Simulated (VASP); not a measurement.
# Ba3Nd (I4/mmm) in VASP: reference runs

Aim: a first look at Ba3Nd with PBE, on the cell as given.

Program: VASP 6.6.1. These are calculated values, not measurements. Logs are shortened: lines on timing, memory, paths and dates and some standing lists are left out, and cuts for length are marked.

### Step 1. The crystal as given

The structure is tetragonal, space group I4/mmm (No. 139). Conventional cell: a = 5.923 Å, b = 5.923 Å, c = 12.060 Å, α = 90.00°, β = 90.00°, γ = 90.00°. Nd (site symmetry 4/mmm) is surrounded by 12 Ba at 4.19 to 4.23 Å. Ba (site symmetry 4/mmm) has 4 Nd at 4.19 Å and 8 Ba at 4.23 Å as nearest neighbours. Ba (site symmetry -4m2) is surrounded by 8 Ba at 4.19 to 4.23 Å and 4 Nd at 4.23 Å.

The cell comes from a database or a generator and needn't be the stable form of this composition.

### Step 2. Single point, PBE, collinear spin, ferromagnetic start

INCAR

```
  ALGO = Normal
  EDIFF = 1E-7
  ENCUT = 520
  GGA = PE
  ISIF = 2
  ISMEAR = -1
  ISPIN = 2
  LASPH = T
  LCHARG = T
  LELF = T
  LMAXMIX = 6
  LORBIT = 11
  LREAL = F
  LVHAR = T
  LWAVE = F
  MAGMOM = 3 0 0 0
  NBANDS = 34
  NELM = 150
  PREC = Accurate
  SIGMA = 0.05
```

KPOINTS

```
k-points
0
Gamma
  7 7 7
```

POSCAR

```
Ba3Nd
1.0
   -2.9612500000      2.9612500000      6.0298760000
    2.9612500000     -2.9612500000      6.0298760000
    2.9612500000      2.9612500000     -6.0298760000
Nd Ba
1 3
Direct
    0.0000000000      0.0000000000      0.0000000000
    0.5000000000      0.5000000000      0.0000000000
    0.2500000000      0.7500000000      0.5000000000
    0.7500000000      0.2500000000      0.5000000000
```

Potentials or basis: VASP PAW PBE potentials, release 64 (Nd, Ba_sv).

Started as:

```
$ cat potpaw_PBE.64/Nd/POTCAR potpaw_PBE.64/Ba_sv/POTCAR > POTCAR
$ mpirun -np 1 vasp_std > vasp.out
```

OUTCAR:

```text
EDIFF = 1E-7
   ENCUT = 520
   GGA = PE
   ISIF = 2
   ISMEAR = -1
   ISPIN = 2
   LASPH = T
   LORBIT = 11
   LREAL = F
   NELM = 150
   PREC = Accurate

 ion  position               nearest neighbor table
   1  0.000  0.000  0.000-
   2  0.500  0.500  0.000-   3 4.23   4 4.23   3 4.23   4 4.23   3 4.23   4 4.23   3 4.23   4 4.23

   3  0.250  0.750  0.500-   4 4.19   4 4.19   4 4.19   4 4.19   2 4.23   2 4.23   2 4.23   2 4.23

   4  0.750  0.250  0.500-   3 4.19   3 4.19   3 4.19   3 4.19   2 4.23   2 4.23   2 4.23   2 4.23

  LATTYP: Found a body centered tetragonal cell.
 ALAT       =     5.9225000000
 C/A-ratio  =     2.0362603630

  Lattice vectors:

 A1 = (  -2.9612500000,   2.9612500000,   6.0298760000)
 A2 = (   2.9612500000,  -2.9612500000,   6.0298760000)
 A3 = (   2.9612500000,   2.9612500000,  -6.0298760000)

Analysis of symmetry for initial positions (statically):
=====================================================================
 Subroutine PRICEL returns:
 Original cell was already a primitive cell.

 Routine SETGRP: Setting up the symmetry group for a
 body centered tetragonal supercell.

 Subroutine GETGRP returns: Found 16 space group operations
 (whereof 16 operations were pure point group operations)
 out of a pool of 16 trial point group operations.

The static configuration has the point symmetry D_4h.

Analysis of symmetry for dynamics (positions and initial velocities):
=====================================================================
 Subroutine PRICEL returns:
 Original cell was already a primitive cell.

 Routine SETGRP: Setting up the symmetry group for a
 body centered tetragonal supercell.

 Subroutine GETGRP returns: Found 16 space group operations
 (whereof 16 operations were pure point group operations)
 out of a pool of 16 trial point group operations.

The dynamic configuration has the point symmetry D_4h.

Analysis of structural, dynamic, and magnetic symmetry:
=====================================================================
 Subroutine PRICEL returns:
 Original cell was already a primitive cell.

 Routine SETGRP: Setting up the symmetry group for a
 body centered tetragonal supercell.

 Subroutine GETGRP returns: Found 16 space group operations
 (whereof 16 operations were pure point group operations)
 out of a pool of 16 trial point group operations.

The overall configuration has the point symmetry D_4h.

 Subroutine INISYM returns: Found 16 space group operations
 (whereof 16 operations are pure point group operations),
 and found     1 'primitive' translations

----------------------------------------------------------------------------------------

                                     Primitive cell

  volume of cell :     211.5040

  direct lattice vectors                    reciprocal lattice vectors
    -2.961250000  2.961250000  6.029876000     0.000000000  0.168847615  0.082920445
     2.961250000 -2.961250000  6.029876000     0.168847615  0.000000000  0.082920445
     2.961250000  2.961250000 -6.029876000     0.168847615  0.168847615  0.000000000

  length of vectors
     7.341485388  7.341485388  7.341485388     0.188109854  0.188109854  0.238786587

  position of ions in fractional coordinates (direct lattice)
     0.000000000  0.000000000  0.000000000
     0.500000000  0.500000000  0.000000000
     0.250000000  0.750000000  0.500000000
     0.750000000  0.250000000  0.500000000

  ion indices of the primitive-cell ions
   primitive index   ion index
                 1           1
                 2           2
                 3           3
                 4           4

----------------------------------------------------------------------------------------

 KPOINTS: k-points

Automatic generation of k-mesh.
 Grid dimensions read from file:
 generate k-points for:    7    7    7

 Generating k-lattice:

  Cartesian coordinates                     Fractional coordinates (reciprocal lattice)
     0.000000000  0.024121088  0.011845778     0.142857143  0.000000000 -0.000000000
     0.024121088  0.000000000  0.011845778     0.000000000  0.142857143 -0.000000000
     0.024121088  0.024121088  0.000000000     0.000000000  0.000000000  0.142857143

  Length of vectors
     0.026872836  0.026872836  0.034112370

  Shift w.r.t. Gamma in fractional coordinates (k-lattice)
     0.000000000  0.000000000  0.000000000

 Subroutine IBZKPT returns following result:
 ===========================================

 Found     40 irreducible k-points:

 Following reciprocal coordinates:
            Coordinates               Weight
  0.000000  0.000000  0.000000      1.000000
  0.142857 -0.000000  0.000000      8.000000
  0.285714  0.000000  0.000000      8.000000
  0.428571 -0.000000  0.000000      8.000000
  0.142857  0.142857  0.000000      8.000000
  0.285714  0.142857  0.000000     16.000000
[... 16 lines left out ...]
 -0.142857  0.285714  0.142857      8.000000
 -0.428571  0.428571  0.142857      8.000000
 [... further k-points ...]
   k-points           NKPTS =     40   k-points in BZ     NKDIM =     40   number of bands    NBANDS=     34
   number of dos      NEDOS =    301   number of ions     NIONS =      4
   total plane-waves  NPLWV = 175616
   dimension x,y,z NGX =    56 NGY =   56 NGZ =   56
   dimension x,y,z NGXF=   112 NGYF=  112 NGZF=  112
   ions per type =               1   3
   NGX,Y,Z   is equivalent  to a cutoff of  12.68, 12.68, 12.68 a.u.
   NGXF,Y,Z  is equivalent  to a cutoff of  25.36, 25.36, 25.36 a.u.
 SYSTEM =  unknown system
   PREC   = accura    normal or accurate (medium, high low for compatibility)
   ISTART =      0    job   : 0-new  1-cont  2-samecut
   ICHARG =      2    charge: 1-file 2-atom 10-const
   ISPIN  =      2    spin polarized calculation?
   LNONCOLLINEAR =      F non collinear calculations
   LSORBIT =      F    spin-orbit coupling
   LASPH  =      T    aspherical Exc in radial PAW
   ENCUT  =  520.0 eV  38.22 Ry    6.18 a.u.  13.65 13.65 13.65*2*pi/ulx,y,z
   NELM   =    150;   NELMIN=  2; NELMDL= -5     # of ELM steps
   EDIFF  = 0.1E-06   stopping-criterion for ELM
   LREAL  =      F    real-space projection
   EDIFFG = 0.1E-05   stopping-criterion for IOM
   NSW    =      0    number of steps for IOM
   IBRION =     -1    ionic relax: 0-MD 1-quasi-New 2-CG
   NFREE  =      0    steps in history (QN), initial steepest desc. (CG)
   ISIF   =      2    stress and relaxation
   ISYM   =      2    0-nonsym 1-usesym 2-fastsym
   POTIM  = 0.5000    time-step for ionic-motion
   TEBEG  =    0.0;   TEEND  =   0.0 temperature during run
   PSTRESS=    0.0 pullay stress
   NELECT =      44.0000    total number of electrons
   NUPDOWN=      -1.0000    fix difference up-down
   EMIN   =  10.00;   EMAX   =-10.00  energy-range for DOS
   EFERMI =   0.00;   METHOD = LEGACY
   ISMEAR =    -1;   SIGMA  =   0.05  broadening in eV -4-tet -1-fermi 0-gaus
   EFERMI_NEDOS =   21; number of points for ismear=-14 and -15
   IALGO  =     38    algorithm
   IMIX   =      4    mixing-type and parameters
     AMIX     =   0.40;   BMIX     =  1.00
     AMIX_MAG =   1.60;   BMIX_MAG =  1.00
  volume/ion in A,a.u.               =      52.88       356.82
  Fermi-wavevector in a.u.,A,eV,Ry     =   0.970032  1.833095 12.802575  0.940963
  Thomas-Fermi vector in A             =   2.100134
   LORBIT       =     11    0 simple, 1 ext, 2 COOP (PROOUT), +10 PAW based schemes
   GGA     = PE    functional components
   LHFCALC =     F    Hartree Fock is set to
   AEXX    =    0.0000 exact exchange contribution
   IVDW    =     0    specifies the selected vdW correction
   LEPSILON=     F    determine dielectric tensor
   LRPA    =     F    only Hartree local field effects (RPA)
 spin polarized calculation
  energy-cutoff  :      520.00
  volume of cell :      211.50
 maximum number of plane-waves:      5726
   NGX = 27   NGY = 27   NGZ = 27

 number of electron      44.0000002 magnetization       4.6189630

 Free energy of the ion-electron system (eV)
  ---------------------------------------------------
  ext. energy  EPLUGINS =         0.00000000
  ---------------------------------------------------
  free energy    TOTEN  =       -11.22575385 eV

  energy without entropy =      -10.96033401  energy(sigma->0) =      -11.09304393

 E-fermi :   2.3299     XC(G=0):  -8.0184

 val. band max:        2.3291601000   @ k =   0.1429  -0.0000   0.0000
 cond. band min:       2.3299495077   @ k =  -0.2857  -0.2857   0.1429
 fundamental gap:      0.0007894077
 Fermi energy:         2.3298579113

 spin component 1

 k-point     1 :       0.0000    0.0000    0.0000
  band No.  band energies     occupation
      1     -35.3804      1.00000
      2     -26.2243      1.00000
      3     -26.1440      1.00000
      4     -26.1326      1.00000
      5     -16.6766      1.00000
      6     -16.6766      1.00000
[... 877 lines left out ...]
     33       3.5085      0.00000
     34       3.6398      0.00000

 [... further k-points ...]

 spin component 2

 k-point     1 :       0.0000    0.0000    0.0000
  band No.  band energies     occupation
      1     -33.6465      1.00000
      2     -26.1953      1.00000
      3     -26.1161      1.00000
      4     -26.1046      1.00000
      5     -15.3466      1.00000
      6     -15.3466      1.00000
[... 877 lines left out ...]
     33       4.7671      0.00000
     34       4.8183      0.00000

 [... further k-points ...]

------------------------ aborting loop because EDIFF is reached ----------------------------------------

  FORCE on cell =-STRESS in cart. coord.  units (eV):
  Direction    XX          YY          ZZ          XY          YZ          ZX
  --------------------------------------------------------------------------------------
  -------------------------------------------------------------------------------------
  Total        0.8938221      0.8938221      0.7858476      0.0000000     -0.0000000      0.0000000
  in kB        6.7708491      6.7708491      5.9529250      0.0000000     -0.0000000      0.0000000
  external PRESSURE =       6.4982078 kB  Pullay stress =       0.0000000 kB

 VOLUME and BASIS-vectors are now :
 -----------------------------------------------------------------------------
  energy-cutoff  :      520.00
  volume of cell :      211.50
      direct lattice vectors                 reciprocal lattice vectors
    -2.961250000  2.961250000  6.029876000     0.000000000  0.168847615  0.082920445
     2.961250000 -2.961250000  6.029876000     0.168847615  0.000000000  0.082920445
     2.961250000  2.961250000 -6.029876000     0.168847615  0.168847615  0.000000000

 POSITION                                       TOTAL-FORCE (eV/Angst)
 -----------------------------------------------------------------------------------
      0.00000      0.00000      0.00000        -0.000000      0.000000      0.000000
      0.00000      0.00000      6.02988        -0.000000      0.000000      0.000000
      2.96125     -0.00000      3.01494         0.000000     -0.000000     -0.000000
     -0.00000      2.96125      3.01494        -0.000000      0.000000     -0.000000
 -----------------------------------------------------------------------------------
    total drift:                               -0.000000     -0.000000      0.000000

  FREE ENERGIE OF THE ION-ELECTRON SYSTEM (eV)
  ---------------------------------------------------
  free  energy   TOTEN  =       -11.2257538463 eV

  energy  without entropy=      -10.9603340091  energy(sigma->0) =      -11.09304393

 total charge

# of ion       s       p       d       f       tot
--------------------------------------------------
    1        2.028   5.443   0.345   3.442  11.258
    2        2.073   5.531   0.348   0.000   7.952
    3        2.073   5.532   0.348   0.000   7.953
    4        2.073   5.532   0.348   0.000   7.953
--------------------------------------------------
tot          8.248  22.037   1.389   3.442  35.116

 magnetization (x)

# of ion       s       p       d       f       tot
--------------------------------------------------
    1       -0.006  -0.115   0.136   3.436   3.451
    2        0.001   0.003   0.057   0.000   0.061
    3        0.002   0.003   0.056   0.000   0.061
    4        0.002   0.003   0.056   0.000   0.061
--------------------------------------------------
tot         -0.002  -0.106   0.306   3.436   3.634
```

It took 45 min on 1 thread of Intel Xeon Platinum 8488C (Sapphire Rapids), shared host; peak memory 0.86 GiB.

Results:

```
Free energy                                           : -11.2258 eV
Pressure                                              : 0.6 GPa
Band gap on the k mesh                                : none (metal or under the smearing width)
Net moment                                            : 4.62 μB per cell
Site moments                                          : Nd +3.45; Ba +0.06 μB
Valence electrons inside the program's atomic spheres : Nd 11.26; Ba 7.95
```

Levels at points of the mesh, in eV from the Fermi level:
Spin up:
```
           k point  band 23  band 24  band 25  band 26  band 27  band 28
(0.00, 0.00, 0.00)    -0.03    -0.03     0.00     0.01     0.01     0.09
```
Spin down:
```
           k point  band 16  band 17  band 18  band 19  band 20  band 21  band 22  band 23  band 24  band 25
(0.00, 0.00, 0.00)   -13.46    -2.85    -0.97    -0.23    -0.12    -0.04     0.91     0.91     1.07     1.07
```

Caveat: the magnetic or orbital state may not be the lowest; spin-orbit coupling is left out, which moves the levels of the heavy elements; without U or exact exchange the f levels are misplaced, which can close gaps and shift moments and volumes.
